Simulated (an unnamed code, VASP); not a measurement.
# Sb2Se3 (Antimonselite): VASP beside the unnamed code, part 2 of 2

Aim: how closely do two programs agree when they are given the same cell, functional and k mesh? The cell is taken from a series of runs on this material, whose earlier steps may have relaxed, scaled, displaced or heated it; both programs get it as it stands.

VASP 6.6.1 and the unnamed code.

So far: The structure; VASP: relaxation of cell and atoms, PBEsol.

## Step 2: VASP: relaxation of cell and atoms, PBEsol (continued)

Level of this step: PBEsol; plane waves and PAW (Sb, Se) (VASP).

Numbers of over 12 decimals in the logs are rounded to 6 here.

From OUTCAR (step 2):

```text
ion  position               nearest neighbor table
   1  0.024  0.250  0.329-  13 2.71  13 2.71  17 2.71  14 3.11  10 3.11  10 3.11
   2  0.976  0.750  0.671-  14 2.71  14 2.71  18 2.71  13 3.11   9 3.11   9 3.11
   3  0.476  0.750  0.829-  15 2.71  15 2.71  19 2.71  16 3.11  12 3.11  12 3.11
   4  0.524  0.250  0.171-  16 2.71  16 2.71  20 2.71  15 3.11  11 3.11  11 3.11
   5  0.149  0.750  0.038-  10 2.62  17 2.78  17 2.78   9 3.00   9 3.00
   6  0.851  0.250  0.962-   9 2.62  18 2.78  18 2.78  10 3.00  10 3.00
   7  0.351  0.250  0.538-  12 2.62  19 2.78  19 2.78  11 3.00  11 3.00
   8  0.649  0.750  0.462-  11 2.62  20 2.78  20 2.78  12 3.00  12 3.00
   9  0.053  0.250  0.867-   6 2.62   5 3.00   5 3.00   2 3.11   2 3.11
  10  0.947  0.750  0.133-   5 2.62   6 3.00   6 3.00   1 3.11   1 3.11
  11  0.447  0.750  0.367-   8 2.62   7 3.00   7 3.00   4 3.11   4 3.11
  12  0.553  0.250  0.633-   7 2.62   8 3.00   8 3.00   3 3.11   3 3.11
  13  0.129  0.750  0.448-   1 2.71   1 2.71   2 3.11
  14  0.871  0.250  0.552-   2 2.71   2 2.71   1 3.11
  15  0.371  0.250  0.948-   3 2.71   3 2.71   4 3.11
  16  0.629  0.750  0.052-   4 2.71   4 2.71   3 3.11
  17  0.214  0.250  0.196-   1 2.71   5 2.78   5 2.78
  18  0.786  0.750  0.804-   2 2.71   6 2.78   6 2.78
  19  0.286  0.750  0.696-   3 2.71   7 2.78   7 2.78
  20  0.714  0.250  0.304-   4 2.71   8 2.78   8 2.78

  LATTYP: Found a simple orthorhombic cell.
 ALAT       =     3.9775351801
 B/A-ratio  =     2.8417172089
 C/A-ratio  =     2.9724665683

 Subroutine GETGRP returns: Found  8 space group operations
 (whereof  2 operations were pure point group operations)

The static configuration has the point symmetry S_2 .
 The point group associated with its full space group is D_2h.

 Found     16 irreducible k-points:

   k-points           NKPTS =     16   k-points in BZ     NKDIM =     16   number of bands    NBANDS=     76

   dimension x,y,z NGX =    90 NGY =   30 NGZ =   84
   dimension x,y,z NGXF=   180 NGYF=   60 NGZF=  168

   ENCUT  =  500.0 eV  36.75 Ry    6.06 a.u.  21.56  7.25 20.61*2*pi/ulx,y,z

   NELECT =     112.0000    total number of electrons

 k-points in reciprocal lattice and weights: Automatic mesh
   0.00000000  0.00000000  0.00000000       0.042
   0.50000000  0.00000000  0.00000000       0.042
   0.00000000  0.16666667  0.00000000       0.083
   0.50000000  0.16666667  0.00000000       0.083
   0.00000000  0.33333333  0.00000000       0.083
   0.50000000  0.33333333  0.00000000       0.083
   0.00000000  0.50000000  0.00000000       0.042
   0.50000000  0.50000000  0.00000000       0.042
   0.00000000  0.00000000  0.50000000       0.042
[...]
0.00000000  0.50000000  0.50000000       0.042
   0.50000000  0.50000000  0.50000000       0.042

 average (electrostatic) potential at core
       1 -87.9726       2 -87.9726       3 -87.9726       4 -87.9726       5 -87.9758
       6 -87.9758       7 -87.9758       8 -87.9758       9 -53.0454      10 -53.0454
      11 -53.0454      12 -53.0454      13 -52.9786      14 -52.9786      15 -52.9786
      16 -52.9786      17 -53.0757      18 -53.0757      19 -53.0757      20 -53.0757

 E-fermi :   5.2478

 k-point     1 :       0.0000    0.0000    0.0000
  band No.  band energies     occupation
    ...
     52       4.1175      2.00000
     53       4.3439      2.00000
     54       4.6439      2.00000
     55       4.6572      2.00000
     56       4.6916      2.00000
     57       5.7730      0.00000
     58       5.8966      0.00000
     59       6.0245      0.00000
     60       6.2384      0.00000
     61       6.5405      0.00000
    ...

 k-point     2 :       0.5000    0.0000    0.0000
  band No.  band energies     occupation
    ...
     52       4.1465      2.00000
     53       4.5036      2.00000
     54       4.5036      2.00000
     55       4.8054      2.00000
     56       4.8054      2.00000
     57       5.8178      0.00000
     58       5.8178      0.00000
     59       6.0457      0.00000
     60       6.0457      0.00000
     61       6.5501      0.00000
    ...

 k-point     3 :       0.0000    0.1667    0.0000
  band No.  band energies     occupation
    ...
     52       4.1112      2.00000
     53       4.3167      2.00000
     54       4.4317      2.00000
     55       4.5665      2.00000
     56       4.6125      2.00000
     57       5.7586      0.00000
     58       5.8779      0.00000
     59       6.3510      0.00000
     60       6.5589      0.00000
     61       6.8214      0.00000
    ...

  Total       -0.0125352     -0.0042509     -0.0030447      0.0000000     -0.0000000      0.0000000
  in kB       -0.0378388     -0.0128317     -0.0091907      0.0000000     -0.0000000      0.0000000
  external PRESSURE =      -0.0199538 kB  Pullay stress =       0.0000000 kB

  energy-cutoff  :      500.00
  volume of cell :      530.77
      direct lattice vectors                 reciprocal lattice vectors
    11.815962295  0.000000000  0.000000000     0.084631279  0.000000000  0.000000000
     0.000000000  3.978042092  0.000000000     0.000000000  0.251379944  0.000000000
     0.000000000 -0.000000000 11.291851824     0.000000000 -0.000000000  0.088559433

 POSITION                                       TOTAL-FORCE (eV/Angst)
 -----------------------------------------------------------------------------------
      0.27608      0.99451      3.71410        -0.001576      0.000000     -0.003650
     11.53988      2.98353      7.57775         0.001576     -0.000000      0.003650
      5.63190      2.98353      9.36003         0.001576     -0.000000     -0.003650
      6.18407      0.99451      1.93182        -0.001576     -0.000000      0.003650
      1.77138      2.98353      0.42221         0.000971      0.000000      0.002061
     10.04458      0.99451     10.86964        -0.000971     -0.000000     -0.002061
      4.13660      0.99451      6.06814        -0.000971     -0.000000      0.002061
      7.67936      2.98353      5.22371         0.000971     -0.000000     -0.002061
      0.62646      0.99451      9.78711        -0.000951     -0.000000      0.002111
     11.18950      2.98353      1.50474         0.000951     -0.000000     -0.002111
      5.28152      2.98353      4.14118         0.000951     -0.000000      0.002111
      6.53444      0.99451      7.15067        -0.000951     -0.000000     -0.002111
      1.53210      2.98353      5.06121        -0.000752     -0.000000     -0.002431
     10.28386      0.99451      6.23064         0.000752     -0.000000      0.002431
      4.37588      0.99451     10.70713         0.000752     -0.000000     -0.002431
      7.44008      2.98353      0.58472        -0.000752      0.000000      0.002431
      2.53696      0.99451      2.21708        -0.000680      0.000000      0.002165
      9.27901      2.98353      9.07477         0.000680      0.000000     -0.002165
      3.37102      2.98353      7.86300         0.000680     -0.000000      0.002165
      8.44494      0.99451      3.42885        -0.000680     -0.000000     -0.002165
 -----------------------------------------------------------------------------------
    total drift:                               -0.000000      0.000000      0.000000

  FREE ENERGIE OF THE ION-ELECTRON SYSTEM (eV)
  ---------------------------------------------------
  free  energy   TOTEN  =       -87.8701996833 eV

  energy  without entropy=      -87.8701996833  energy(sigma->0) =      -87.87019968

 reached required accuracy - stopping structural energy minimisation

 total charge
# of ion       s       p       d       tot
------------------------------------------
    1        1.297   0.931   0.061   2.289
    2        1.297   0.931   0.061   2.289
    3        1.297   0.931   0.061   2.289
    4        1.297   0.931   0.061   2.289
    5        1.293   0.937   0.061   2.291
    6        1.293   0.937   0.061   2.291
    7        1.293   0.937   0.061   2.291
    8        1.293   0.937   0.061   2.291
    9        1.486   2.276   0.031   3.793
   10        1.486   2.276   0.031   3.793
   11        1.486   2.276   0.031   3.793
   12        1.486   2.276   0.031   3.793
   13        1.486   2.275   0.028   3.790
   14        1.486   2.275   0.028   3.790
   15        1.486   2.275   0.028   3.790
   16        1.486   2.275   0.028   3.790
   17        1.490   2.266   0.031   3.787
   18        1.490   2.266   0.031   3.787
   19        1.490   2.266   0.031   3.787
   20        1.490   2.266   0.031   3.787
--------------------------------------------------
tot         28.204  34.746   0.849  63.800

[... 3 further parts left out ...]
```

CONTCAR:

```
Sb2Se3
   1.00000000000000
    11.8159622954465462    0.0000000000000000    0.0000000000000000
     0.0000000000000000    3.9780420920792969    0.0000000000000000
     0.0000000000000000   -0.0000000000000000   11.2918518237367138
  Sb              Se
     8    12
Direct
     0.0233653444956922    0.2500000000000000    0.3289188620555936
     0.9766346555043079    0.7500000000000000    0.6710811379444062
     0.4766346555043078    0.7500000000000000    0.8289188620555938
     0.5233653444956921    0.2500000000000000    0.1710811379444064
     0.1499143043032805    0.7500000000000000    0.0373909720806153
     0.8500856956967195    0.2500000000000000    0.9626090279193846
     0.3500856956967195    0.2500000000000000    0.5373909720806154
     0.6499143043032805    0.7500000000000000    0.4626090279193847
     0.0530179887948134    0.2500000000000000    0.8667408431447255
     0.9469820112051865    0.7500000000000000    0.1332591568552745
     0.4469820112051866    0.7500000000000000    0.3667408431447255
     0.5530179887948135    0.2500000000000000    0.6332591568552745
     0.1296637496612911    0.7500000000000000    0.4482176945182241
     0.8703362503387090    0.2500000000000000    0.5517823054817759
     0.3703362503387089    0.2500000000000000    0.9482176945182241
     0.6296637496612910    0.7500000000000000    0.0517823054817759
     0.2147058947717145    0.2500000000000000    0.1963431271170057
     0.7852941052282854    0.7500000000000000    0.8036568728829941
     0.2852941052282856    0.7500000000000000    0.6963431271170059
     0.7147058947717146    0.2500000000000000    0.3036568728829943
```

The run keeps the 8 symmetry operations of its start, so it cannot find a distortion of lower symmetry.

## Step 3: unnamed code: relaxation of cell and atoms, PBEsol

The unnamed code runs on its default PAW (the set named soft_2) files.

The same cell, functional and mesh now go to the unnamed code, which takes its cutoff from its data sets.

Contents of input.yaml:

```yaml
crystal:
  lattice:
    - [11.823090347, 0.0, 0.0]
    - [0.0, 3.9775351801, 0.0]
    - [0.0, 0.0, 11.3030301704]
  atoms:
    - { symbol: Sb, position: [0.0239694796, 0.25, 0.3290225542] }
    - { symbol: Sb, position: [0.9760305204, 0.75, 0.6709774458] }
    - { symbol: Sb, position: [0.4760305204, 0.75, 0.8290225542] }
    - { symbol: Sb, position: [0.5239694796, 0.25, 0.1709774458] }
    - { symbol: Sb, position: [0.1494018048, 0.75, 0.0377835232] }
    - { symbol: Sb, position: [0.8505981952, 0.25, 0.9622164768] }
    - { symbol: Sb, position: [0.3505981952, 0.25, 0.5377835232] }
    - { symbol: Sb, position: [0.6494018048, 0.75, 0.4622164768] }
    - { symbol: Se, position: [0.0529422816, 0.25, 0.8670213019] }
    - { symbol: Se, position: [0.9470577184, 0.75, 0.1329786981] }
    - { symbol: Se, position: [0.4470577184, 0.75, 0.3670213019] }
    - { symbol: Se, position: [0.5529422816, 0.25, 0.6329786981] }
    - { symbol: Se, position: [0.1294677425, 0.75, 0.4479867224] }
    - { symbol: Se, position: [0.8705322575, 0.25, 0.5520132776] }
    - { symbol: Se, position: [0.3705322575, 0.25, 0.9479867224] }
    - { symbol: Se, position: [0.6294677425, 0.75, 0.0520132776] }
    - { symbol: Se, position: [0.2144125885, 0.25, 0.1962088398] }
    - { symbol: Se, position: [0.7855874115, 0.75, 0.8037911602] }
    - { symbol: Se, position: [0.2855874115, 0.75, 0.6962088398] }
    - { symbol: Se, position: [0.7144125885, 0.25, 0.3037911602] }
kpoints:
  mp_grid: { grid: [2, 6, 2] }
hamiltonian:
  xc: pbesol
scf:
  occupations: { method: fixed }
output:
  forces: true
  stress: true
  eigenvalues: true
relax:
  adjacent_minimum: "off"
  f_tol: 0.001
  max_steps: 60
  cell: { stress_tol: 0.01 }
```

Started as:

```console
$ dft run input.yaml --threads 16 --pin off --max-ram 61440MiB --backend cuda --events-out ev --progress --plain --runs-dir out --max-vram 78GiB
```

Log:

```text
Engine: dft, aarch64-unknown-linux-gnu
Pseudopotentials: kind: paw
Pseudopotential: Sb, paw, valence charge 15, recommended cutoff 420 eV (normal), Sb.paw
Pseudopotential: Se, paw, valence charge 16, recommended cutoff 420 eV (normal), Se.paw
Functional definition: PBEsol
  exchange = pbesol_x
  correlation = pbesol_c
device memory: the entry about to start is reckoned to put 24.3 GiB on a device that reports 144.4 GiB free (of which the cap on the GPU budget leaves the run 78.0 GiB)
GPU FFT provider: cuFFT
GPU libraries: cuBLAS 13.8.1, cuFFT 12.4.0, cuSOLVER 12.3.2
GPU matrix products: emulated (plane waves: as basis.precision tells), large ones in fixed point in workspaces of 1.00 GiB
Crystal: 20 atoms, lattice volume = 531.545 Å³
Basis set: ecut = 420 eV, 10387 PW (Γ), exchange–correlation on 160×54×160 points (8 copies of the dense FFT grid, shifted against one another)
[...]
k-points: 16 of 24
[...]
- { symbol: Se, position: [0.870519, 0.250000, 0.552002] }
    - { symbol: Se, position: [0.370519, 0.250000, 0.947998] }
    - { symbol: Se, position: [0.629481, 0.75, 0.052002] }
    - { symbol: Se, position: [0.214392, 0.250000, 0.196228] }
    - { symbol: Se, position: [0.785608, 0.75, 0.803772] }
    - { symbol: Se, position: [0.285608, 0.75, 0.696228] }
    - { symbol: Se, position: [0.714392, 0.250000, 0.303772] }
```

Run time: 7 s. Hardware: 1 × NVIDIA GB200 (shared by up to 2 runs) with 16 threads of Arm Neoverse V2, shared host; peak memory 1.3 GiB.

## Step 4: Differences

Known differences besides the potentials themselves: fixed occupations in the unnamed code, narrow Gaussian smearing in VASP; the data sets hold 312 valence electrons in the unnamed code (on its default PAW (the set named soft_2) files) and 112 in VASP; the cutoff is 420 eV in the unnamed code and 500 eV in VASP; the unnamed code makes its cores anew for this functional, VASP keeps those of its PBE data sets. Total energies have different zeros and are not compared.

Compared:

```csv
quantity,unnamed code,VASP,difference
volume (Å³),531.54,530.77,+0.15 %
"edge a after relaxation, in the typed setting (Å)",11.823,11.816,+0.06 %
"edge b after relaxation, in the typed setting (Å)",3.978,3.978,-0.01 %
"edge c after relaxation, in the typed setting (Å)",11.302,11.292,+0.09 %
```

## Step 5: Results

```
difference in volume (relaxation of cell and atoms, PBEsol) : 0.15 %
```

In words: The difference in volume is 0.15 % (relaxation of cell and atoms, PBEsol), within the 1.2 % picked in this series as the mark of a large difference, as far as the stopping tolerances let one tell. The data sets hold unlike numbers of valence electrons (312 in the unnamed code and 112 in VASP), so part of the differences may come from the potentials. How closely two codes agree says nothing of how well the functional describes the real material.

[Lines on the potential files, build, host, timing and source positions are cut from VASP's logs without a mark.]

[Logs are printed without paths, hosts, clocks, repeated set-up lines and the standing remarks that a program may print on its own settings, such as how far it seeks lower states.]

[Hosts, paths, dates, database ids (printed as entryN), source tags and the programs' standing remarks are cut or masked in the printed files.]

[VASP runs that did not converge can be left out without a line of their own.]
